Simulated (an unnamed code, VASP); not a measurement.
## AlN: VASP beside the unnamed code

Aim: how closely do two programs agree when they are given the same cell, functional and k mesh?

Calculated with the unnamed code; plane waves, with VASP 6.6.1 beside it; single point at PBEsol, single point at PBE and single point at r2SCAN with rVV10.

### Step 1. Set-up

Symmetry: P6_3mc, No. 186, hexagonal system. Conventional cell: a = 3.111 Å, b = 3.111 Å, c = 4.978 Å, α = 90.00°, β = 90.00°, γ = 120.00°. Nearest to Al lie 4 N at 1.89 to 1.92 Å. N has 4 Al at 1.89 to 1.92 Å nearest. Farther neighbours and most contacts between anions are not listed.

### Step 2. VASP: single point, PBEsol

A single point gives forces, pressure and levels at one fixed geometry, so differences don't come from the geometry; what else differs is listed under the comparison.

Lines of VASP's logs that name or quote its potential files are left out.

INCAR reads:

```
SYSTEM = AlN
PREC = Accurate
ENCUT = 520
EDIFF = 1E-05
NELM = 100
ISMEAR = 0
SIGMA = 0.05
LREAL = .FALSE.
ALGO = Normal
GGA = PS
NBANDS = 14
LORBIT = 11
LWAVE = .FALSE.
LCHARG = .FALSE.
KPAR = 8
```

POSCAR reads:

```
AlN
1.0
    3.1110000000      0.0000000000      0.0000000000
   -1.5555000000      2.6942050312      0.0000000000
    0.0000000000      0.0000000000      4.9780000000
Al N
2 2
Direct
    0.6666666667      0.3333333333      0.5000000000
    0.3333333333      0.6666666667      0.0000000000
    0.6666666667      0.3333333333      0.8850000000
    0.3333333333      0.6666666667      0.3850000000
```

KPOINTS reads:

```
Automatic mesh
0
Gamma
8 8 4
0 0 0
```

Potentials, in the order of the species: Al and N (PBE family, release 64).

Started as:

```
$ mpirun -np 8 vasp_std
```

Numbers of over 12 decimals in the logs are rounded to 6 here.

What it wrote:

```text
[banner, memory and clock lines left out]
running    8 mpi-ranks, on    1 nodes
 distrk:  each k-point on    1 cores,    8 groups
 distr:  one band on    1 cores,    1 groups

 POSCAR found type information on POSCAR AlN
 POSCAR found :  2 types and       4 ions
|                                                                             |
|           W    W    AA    RRRRR   N    N  II  N    N   GGGG   !!!           |
|           W    W   A  A   R    R  NN   N  II  NN   N  G    G  !!!           |
|           W    W  A    A  R    R  N N  N  II  N N  N  G       !!!           |
|           W WW W  AAAAAA  RRRRR   N  N N  II  N  N N  G  GGG   !            |
|           WW  WW  A    A  R   R   N   NN  II  N   NN  G    G                |
|           W    W  A    A  R    R  N    N  II  N    N   GGGG   !!!           |
|                                                                             |
|     For optimal performance we recommend to set                             |
|       NCORE = 2 up to number-of-cores-per-socket                            |
|     NCORE specifies how many cores store one orbital (NPAR=cpu/NCORE).      |
|     This setting can greatly improve the performance of VASP for DFT.       |
|     The default, NCORE=1 might be grossly inefficient on modern             |
|     multi-core architectures or massively parallel machines. Do your        |
|     Unfortunately you need to use the default for GW and RPA                |
|     calculations (for HF NCORE is supported but not extensively tested      |
|     yet).                                                                   |
|                                                                             |

|                                                                             |
|               ----> ADVICE to this user running VASP <----                  |
|                                                                             |
|     You enforced a specific xc type in the INCAR file but a different       |
|     [... a line on the potential file left out ...]
|     I HOPE YOU KNOW WHAT YOU ARE DOING!                                     |
|                                                                             |

 LDA part: xc-table for (Slater+PW92), standard interpolation
 POSCAR, INCAR and KPOINTS ok, starting setup
 FFT: planning ... GRIDC
 FFT: planning ... GRID_SOFT
 FFT: planning ... GRID
 WAVECAR not read
 entering main loop
       N       E                     dE             d eps       ncg     rms          rms(c)
DAV:   1     0.453803270323E+02    0.45380E+02   -0.74420E+03   840   0.102E+03
DAV:   2    -0.317322787814E+02   -0.77113E+02   -0.70287E+02  1126   0.204E+02
DAV:   3    -0.357365602405E+02   -0.40043E+01   -0.39875E+01  1098   0.496E+01
DAV:   4    -0.357654953675E+02   -0.28935E-01   -0.28929E-01   996   0.472E+00
DAV:   5    -0.357658612826E+02   -0.36592E-03   -0.36591E-03  1068   0.545E-01    0.117E+01
DAV:   6    -0.313581833297E+02    0.44077E+01   -0.11893E+01  1038   0.256E+01    0.425E+00
DAV:   7    -0.313460979010E+02    0.12085E-01   -0.70107E-01   918   0.589E+00    0.288E+00
DAV:   8    -0.313149727670E+02    0.31125E-01   -0.84590E-02  1026   0.264E+00    0.539E-01
DAV:   9    -0.313091454522E+02    0.58273E-02   -0.19018E-02  1134   0.102E+00    0.248E-01
DAV:  10    -0.313095358860E+02   -0.39043E-03   -0.17998E-03   954   0.287E-01    0.157E-01
DAV:  11    -0.313094507713E+02    0.85115E-04   -0.17430E-04  1074   0.101E-01    0.345E-02
DAV:  12    -0.313094493960E+02    0.13753E-05   -0.72228E-06   706   0.243E-02
   1 F= -.31309449E+02 E0= -.31309449E+02  d E =-.392388E-12
```

OUTCAR, selected parts (step 2):

```text
ion  position               nearest neighbor table
   1  0.667  0.333  0.500-   4 1.89   4 1.89   4 1.89   3 1.92   2 3.07   2 3.07   2 3.07   2 3.07
                             2 3.07   2 3.07
   2  0.333  0.667  0.000-   3 1.89   3 1.89   3 1.89   4 1.92   1 3.07   1 3.07   1 3.07   1 3.07
                             1 3.07   1 3.07
   3  0.667  0.333  0.885-   2 1.89   2 1.89   2 1.89   1 1.92
   4  0.333  0.667  0.385-   1 1.89   1 1.89   1 1.89   2 1.92

  LATTYP: Found a hexagonal cell.
 ALAT       =     3.1110000000
 C/A-ratio  =     1.6001285760

 Subroutine GETGRP returns: Found 12 space group operations
 (whereof  6 operations were pure point group operations)

The static configuration has the point symmetry C_3v.
 The point group associated with its full space group is C_6v.

 Found     30 irreducible k-points:

   k-points           NKPTS =     30   k-points in BZ     NKDIM =     30   number of bands    NBANDS=     14

   dimension x,y,z NGX =    24 NGY =   24 NGZ =   40
   dimension x,y,z NGXF=    48 NGYF=   48 NGZF=   80

   ENCUT  =  520.0 eV  38.22 Ry    6.18 a.u.   5.78  5.78  9.26*2*pi/ulx,y,z

   NELECT =      16.0000    total number of electrons

 k-points in reciprocal lattice and weights: Automatic mesh
   0.00000000  0.00000000  0.00000000       0.004
   0.12500000 -0.00000000  0.00000000       0.023
   0.25000000 -0.00000000  0.00000000       0.023
   0.37500000 -0.00000000  0.00000000       0.023
   0.50000000 -0.00000000  0.00000000       0.012
   0.12500000  0.12500000  0.00000000       0.023
   0.25000000  0.12500000  0.00000000       0.047
   0.37500000  0.12500000  0.00000000       0.047
   0.25000000  0.25000000  0.00000000       0.023
[...]
0.25000000  0.25000000  0.50000000       0.023
   0.37500000  0.25000000  0.50000000       0.023

 average (electrostatic) potential at core
       1 -71.3548       2 -71.3548       3 -59.9875       4 -59.9875

 E-fermi :   6.3485

 k-point     1 :       0.0000    0.0000    0.0000
  band No.  band energies     occupation
    ...
      4       5.1780      2.00000
      5       5.1780      2.00000
      6       5.8337      2.00000
      7       5.8337      2.00000
      8       6.1279      2.00000
      9      10.2180      0.00000
     10      12.6588      0.00000
     11      16.6291      0.00000
     12      17.1094      0.00000
     13      17.1094      0.00000
    ...

 k-point     2 :       0.1250   -0.0000    0.0000
  band No.  band energies     occupation
    ...
      4       4.3022      2.00000
      5       4.9335      2.00000
      6       5.0085      2.00000
      7       5.7970      2.00000
      8       6.0330      2.00000
      9      11.0464      0.00000
     10      13.3917      0.00000
     11      15.7772      0.00000
     12      16.0355      0.00000
     13      17.6763      0.00000
    ...

 k-point     3 :       0.2500   -0.0000    0.0000
  band No.  band energies     occupation
    ...
      4       2.5676      2.00000
      5       3.5758      2.00000
      6       4.4665      2.00000
      7       5.6336      2.00000
      8       5.6763      2.00000
      9      12.1790      0.00000
     10      13.5612      0.00000
     11      14.0915      0.00000
     12      16.0195      0.00000
     13      17.5118      0.00000
    ...

  Total        0.3015507      0.3015507     -0.2186679      0.0000000      0.0000000      0.0000000
  in kB       11.5793806     11.5793806     -8.3967262      0.0000000      0.0000000      0.0000000
  external PRESSURE =       4.9206783 kB  Pullay stress =       0.0000000 kB

  energy-cutoff  :      520.00
  volume of cell :       41.72
      direct lattice vectors                 reciprocal lattice vectors
     3.111000000  0.000000000  0.000000000     0.321440051  0.185583500  0.000000000
    -1.555500000  2.694205031  0.000000000     0.000000000  0.371167000  0.000000000
     0.000000000  0.000000000  4.978000000     0.000000000  0.000000000  0.200883889

 POSITION                                       TOTAL-FORCE (eV/Angst)
 -----------------------------------------------------------------------------------
      1.55550      0.89807      2.48900        -0.000000     -0.000000      0.177903
     -0.00000      1.79614      0.00000        -0.000000     -0.000000      0.177903
      1.55550      0.89807      4.40553        -0.000000      0.000000     -0.177903
     -0.00000      1.79614      1.91653         0.000000     -0.000000     -0.177903
 -----------------------------------------------------------------------------------
    total drift:                               -0.000000      0.000000      0.000691

  FREE ENERGIE OF THE ION-ELECTRON SYSTEM (eV)
  ---------------------------------------------------
  free  energy   TOTEN  =       -31.3094493960 eV

  energy  without entropy=      -31.3094493960  energy(sigma->0) =      -31.30944940

 total charge
# of ion       s       p       d       tot
------------------------------------------
    1        0.369   0.443   0.000   0.812
    2        0.369   0.443   0.000   0.812
    3        1.217   2.628   0.000   3.846
    4        1.217   2.628   0.000   3.846
--------------------------------------------------
tot          3.173   6.142   0.000   9.315

[... 3 further parts left out ...]
```

The gap is read on the k-mesh alone, so it is an upper bound where the band edges lie off the mesh. The PAW data sets were made with PBE, which is usual practice but a small mismatch for other functionals.

### Step 3. The unnamed code: single point, PBEsol

The unnamed code runs on its default PAW (the set named soft_2) files.

The same cell, functional, mesh and smearing now go to the unnamed code, which takes its cutoff from its data sets.

input.yaml reads:

```yaml
crystal:
  lattice:
    - [3.111, 0.0, 0.0]
    - [-1.5555, 2.6942050312, 0.0]
    - [0.0, 0.0, 4.978]
  atoms:
    - { symbol: Al, position: [0.6666666667, 0.3333333333, 0.5] }
    - { symbol: Al, position: [0.3333333333, 0.6666666667, 0.0] }
    - { symbol: "N", position: [0.6666666667, 0.3333333333, 0.885] }
    - { symbol: "N", position: [0.3333333333, 0.6666666667, 0.385] }
hamiltonian:
  xc: pbesol
  pseudopotentials: { kind: paw }
kpoints:
  mp_grid: { grid: [8, 8, 4] }
scf:
  occupations: { method: gaussian, width: 0.05 }
  n_extra_bands: 5
output:
  forces: true
  stress: true
  eigenvalues: true
```

Started as:

```
$ dft run input.yaml --threads 2 --pin off --max-ram 4608MiB --backend cpu --events-out ev --progress --plain --runs-dir out
```

What it wrote:

```text
scf.n_extra_bands = 5 over 8 filled bands (N_el = 16.0): the run solves 13 bands
Engine: dft, aarch64-unknown-linux-gnu
Pseudopotentials: kind: paw
Pseudopotential: Al, paw, valence charge 3, recommended cutoff 420 eV (normal), Al.paw
Pseudopotential: N, paw, valence charge 5, recommended cutoff 420 eV (normal), N.paw
Functional definition: PBEsol
  exchange = pbesol_x
  correlation = pbesol_c
Crystal: 4 atoms, lattice volume = 41.724 Å³
Basis set: ecut = 420 eV, 809 PW (Γ), exchange–correlation on 48×48×72 points (8 copies of the dense FFT grid, shifted against one another)
Bands: 13, of which v1, the nominal top of the filled ones, is band 8 counted from 1 (7 counted from 0)
Symmetry: 12 space group operations
Space group: P63mc (ITA 186), of the structure as read, at distance tolerance 3.5e-5 Å
k-points: 30 of 256 (time reversal used)
Non-local potential: Al, projectors of the file, l = 0: 2, l = 1: 2, l = 2: 1
Non-local potential: N, projectors of the file, l = 0: 2, l = 1: 2, l = 2: 1
PAW form: soft (Blöchl's): semilocal exchange-correlation on the pseudo side does not see the compensation charge
PAW frozen core: Al, regenerated for the run's functional, and the local potential with it (the file was generated under x = pbe(κ = 0.804, μ = 0.219515), c = pbe(β = 0.066725))
PAW frozen core: N, regenerated for the run's functional, and the local potential with it (the file was generated under x = pbe(κ = 0.804, μ = 0.219515), c = pbe(β = 0.066725))
PAW one-centre angular grid: Al, 110 points (default); XC on 64 Gauss nodes
PAW one-centre angular grid: N, 110 points (default); XC on 64 Gauss nodes
Initial density: superposition of atomic densities (neutral atoms: chi_scale 0, normalization atom), corrected by the library's trained network
Initial wavefunctions: pseudopotential atomic-orbital guess
Functional: x = pbesol(κ = 0.804, μ = 0.123457), c = pbesol(β = 0.046)
SCF iter   1: F=—  HF=-1811.927649 eV  |F-HF|=—  |Δ(HF+E_count)|=         —  Δρ=1.04e-2  dr2=4.78e-2  ethr=1.77e-3  ⟨swp⟩=5.5  Hψ=2464  notcnv=0
preconditioner: auto → none  [insulator: Δε(μ)=3.994 eV  Ē_g=13.639 eV  σ=0.050 eV  W_gap=1.00  n_scr=2 (ndim 8)  ℏωp=23.0 eV  f_vac=0.000  D(μ)=0.00/eV (n_scr^D=0)  ε∞_Penn≈3.8]
SCF iter   2: F=—  HF=-1811.914228 eV  |F-HF|=—  |Δ(HF+E_count)|=   1.34e-2  Δρ=1.71e-3  dr2=1.48e-3  ethr=2.99e-4  ⟨swp⟩=2.9  Hψ=884  notcnv=0  defer=23
SCF iter   3: F=—  HF=-1811.913875 eV  |F-HF|=—  |Δ(HF+E_count)|=   3.53e-4  Δρ=4.66e-4  dr2=4.76e-5  ethr=9.24e-6  ⟨swp⟩=2.6  Hψ=586  notcnv=0  defer=26
SCF iter   4: F=—  HF=-1811.913734 eV  |F-HF|=—  |Δ(HF+E_count)|=   1.40e-4  Δρ=1.57e-5  dr2=4.08e-8  ethr=6.25e-10  ⟨swp⟩=7.4  Hψ=2387  notcnv=0
iter 5 did not close the SCF: its close was put off for the readings that it lacked (scf_convergence_deferred on its scf_iter line)
SCF iter   5: F=-1811.913734 eV  HF=-1811.913734 eV  |F-HF|=5.33e-10  |Δ(HF+E_count)|=   1.50e-8  Δρ=2.37e-6  dr2=8.14e-10  ethr=2.55e-10  ⟨swp⟩=2.0  Hψ=541  notcnv=0
SCF iter   6: F=-1811.913734 eV  HF=-1811.913734 eV  |F-HF|=2.39e-11  |Δ(HF+E_count)|=  6.78e-10  Δρ=3.62e-7  dr2=3.87e-11  ethr=5.09e-12  ⟨swp⟩=1.3  Hψ=1134  notcnv=0
SCF 1 converged in 6 iterations: F = -1811.913734 eV  dr2 = 3.87e-11
  greatest PAW one-centre occupation: 0.785 electrons in one spin orbital (limit 2), on the N atom at site 3 (counted from 0), in its partial waves of l = 0
SCF converged after 6 iterations
Free energy (F): -1811.913734 eV
Harris-Foulkes:  -1811.913734 eV  (|F-HF|=2.39e-11)
Internal energy: -1811.913734 eV  (E = F + TS)
E sigma→0 (E₀):  -1811.913734 eV
Fermi energy:    9.157524 eV
--- Per-component energies (eV) ---
  E_band       = 28.922585
  E_kinetic    = 317.755248
  E_local      = -445.649925  (includes V_loc(G=0)·N_el)
  E_nonlocal   = 111.318450
  E_hartree    = 153.576783
  E_xc         = -201.456158
  E_vxc        = -215.024995  (∫ρ·V_xc dr)
  E_paw        = -1155.517836  (= ΣΔE_a)
  E_vpaw       = -46.629940  (= ΣTr[D̂ρ^β])
  E_aug_tail   = 0.000187  (compensation charges beyond the density's cutoff)
  E_ewald      = -592.034960
  E_core_change = 0.094476  (= ΣΔE_core)
  E_smearing   = -0.000000  (= −TS)
  E_closure    = 0.000000  (closes the sum)
  Σ components = -1811.913734   (vs F -1811.913734, Δ=0.00e0)
--- Forces (eV/Å), atoms counted from 1 ---
  atom   1  Al     0.00000000     0.00000000     0.17669001
  atom   2  Al    -0.00000000    -0.00000000     0.17669001
  atom   3  N      0.00000000    -0.00000000    -0.17668992
  atom   4  N     -0.00000000     0.00000000    -0.17668992
  max |Σ_I F_I| component: 1.73e-7 eV/Å
--- Stress (GPa, compression-positive) ---
        1.222536       0.000000       0.000000
       -0.000000       1.222536       0.000000
        0.000000       0.000000      -0.754098
  P = ⅓ Tr σ = 0.5637 GPa (5.637 kbar)
--- Band table (eV; the first three rows and the last of 30) ---
  k-point 0: bands = [... 4 lower, 6.1704, 6.8261, 6.8261, 7.1207, 11.1943, 13.6448, 17.6162, 18.0985, ... 1 higher]
  k-point 1: bands = [... 4 lower, 6.2616, 6.2616, 6.7251, 6.7251, 12.1723, 13.7681, 17.2711, 18.0694, ... 1 higher]
  k-point 2: bands = [... 4 lower, 6.4884, 6.4884, 6.4884, 6.4884, 13.4706, 13.4706, 17.2964, 17.2964, ... 1 higher]
  k-point 29: bands = [... 4 lower, 3.5121, 3.5121, 6.2547, 6.2547, 13.8160, 13.8160, 15.3936, 15.3936, ... 1 higher]
```

It took 1.8 s on 2 threads of Arm Neoverse N1, shared host; peak memory 0.28 GiB; 3.3 s of CPU time.

The run ends at a pressure of 0.56 GPa, with forces up to 0.18 eV/Å.

### Step 4. Differences

Known differences besides the PAW data sets themselves: the cutoff is 420 eV in the unnamed code and 520 eV in VASP; the unnamed code makes its cores anew for this functional, VASP keeps those of its PBE data sets; VASP leaves aspherical gradient terms in its spheres out (LASPH is not set), the unnamed code keeps them. Total energies have different zeros and are not compared.

Both answers:

| quantity | unnamed code | VASP | difference |
| --- | --- | --- | --- |
| pressure (GPa) | 0.56 | 0.49 | +0.07 |
| gap on the k mesh (eV) | 4.074 | 4.090 | -0.017 |

Forces (eV/Å; atoms numbered as in POSCAR):

| atom | unnamed code x, y, z | VASP x, y, z |
| --- | --- | --- |
| Al1 | 0.000, 0.000, 0.177 | 0.000, 0.000, 0.178 |
| Al2 | 0.000, 0.000, 0.177 | 0.000, 0.000, 0.178 |
| N3 | 0.000, 0.000, -0.177 | 0.000, 0.000, -0.178 |
| N4 | 0.000, 0.000, -0.177 | 0.000, 0.000, -0.178 |

The forces differ by 0.7 meV/Å r.m.s., which is 0.7 % of the r.m.s. force of 0.10 eV/Å (both taken over all components). The unnamed code's pressure holds a Pulay correction of 0.52 GPa; VASP's holds none.

### Step 5. VASP: single point, PBE

A single point gives forces, pressure and levels at one fixed geometry, so differences don't come from the geometry; what else differs is listed under the comparison. The cell compared in this pair holds 41.89 Å³, against 41.72 Å³ for the pair before.

The input asks for a relaxation, which ended at its first step since no free force or stress exceeded the threshold; so it serves as a single point.

INCAR reads:

```
SYSTEM = AlN
PREC = Accurate
ENCUT = 520
EDIFF = 1E-06
NELM = 100
ISMEAR = 0
SIGMA = 0.03
LREAL = .FALSE.
ALGO = Normal
GGA = PE
NBANDS = 14
LORBIT = 11
LWAVE = .FALSE.
LCHARG = .FALSE.
KPAR = 8
IBRION = 2
NSW = 30
ISIF = 4
EDIFFG = -0.01
```

POSCAR reads:

```
AlN
1.0
    3.1129172429      0.0000000000      0.0000000000
   -1.5564586215      2.6958654123      0.0000000000
    0.0000000000      0.0000000000      4.9912128929
Al N
2 2
Direct
    0.6666666667      0.3333333333      0.5017526443
    0.3333333333      0.6666666667      0.0017526443
    0.6666666667      0.3333333333      0.8832473557
    0.3333333333      0.6666666667      0.3832473557
```

KPOINTS is that of step 2.

Started as:

```
$ mpirun -np 8 vasp_std
```

What it wrote:

```text
[banner, memory and clock lines left out]
running    8 mpi-ranks, on    1 nodes
[...]
[... a notice as in an earlier step ...]

 LDA part: xc-table for (Slater+PW92), standard interpolation
 POSCAR, INCAR and KPOINTS ok, starting setup
[...]
entering main loop
       N       E                     dE             d eps       ncg     rms          rms(c)
DAV:   1     0.468805920660E+02    0.46881E+02   -0.75799E+03   840   0.103E+03
DAV:   2    -0.307721626043E+02   -0.77653E+02   -0.70722E+02  1194   0.202E+02
DAV:   3    -0.344857378614E+02   -0.37136E+01   -0.37018E+01  1152   0.474E+01
DAV:   4    -0.345117753114E+02   -0.26037E-01   -0.26031E-01   936   0.451E+00
[...]
DAV:  11    -0.297742242224E+02    0.11171E-03   -0.29178E-04  1044   0.131E-01    0.344E-02
DAV:  12    -0.297742268899E+02   -0.26676E-05   -0.14072E-05   966   0.337E-02    0.102E-02
DAV:  13    -0.297742266677E+02    0.22222E-06   -0.67445E-06  1104   0.196E-02
   1 F= -.29774227E+02 E0= -.29774227E+02  d E =-.297742E+02
[...]
reached required accuracy - stopping structural energy minimisation
```

From OUTCAR (step 5):

```text
  Total        0.8140595      0.8140595      0.7590175     -0.0000000      0.0000000     -0.0000000
  in kB       31.1382968     31.1382968     29.0329045     -0.0000000      0.0000000     -0.0000000
  external PRESSURE =      30.4364994 kB  Pullay stress =       0.0000000 kB

 POSITION                                       TOTAL-FORCE (eV/Angst)
 -----------------------------------------------------------------------------------
      1.55646      0.89862      2.50435         0.000000      0.000000     -0.006125
     -0.00000      1.79724      0.00875         0.000000     -0.000000     -0.006125
      1.55646      0.89862      4.40848        -0.000000      0.000000      0.006125
     -0.00000      1.79724      1.91287         0.000000     -0.000000      0.006125
 -----------------------------------------------------------------------------------
    total drift:                               -0.000000      0.000000      0.000606

  FREE ENERGIE OF THE ION-ELECTRON SYSTEM (eV)
  ---------------------------------------------------
  free  energy   TOTEN  =       -29.7742266677 eV

  energy  without entropy=      -29.7742266677  energy(sigma->0) =      -29.77422667

 reached required accuracy - stopping structural energy minimisation

[... 1 part as in an earlier step ...]

[... 2 further parts left out ...]
[key lines of the parts left out:]
E-fermi :   6.3224
```

The run keeps the 12 symmetry operations of its start, so it cannot find a distortion of lower symmetry.

(Continued in part 2 of 2.)

[Lines on the potential files, build, host, timing and source positions are cut from VASP's logs without a mark.]

[Logs are printed without paths, hosts, clocks, repeated set-up lines and the standing remarks that a program may print on its own settings, such as how far it seeks lower states.]

[Hosts, paths, dates, database ids (printed as entryN), source tags and the programs' standing remarks are cut or masked in the printed files.]
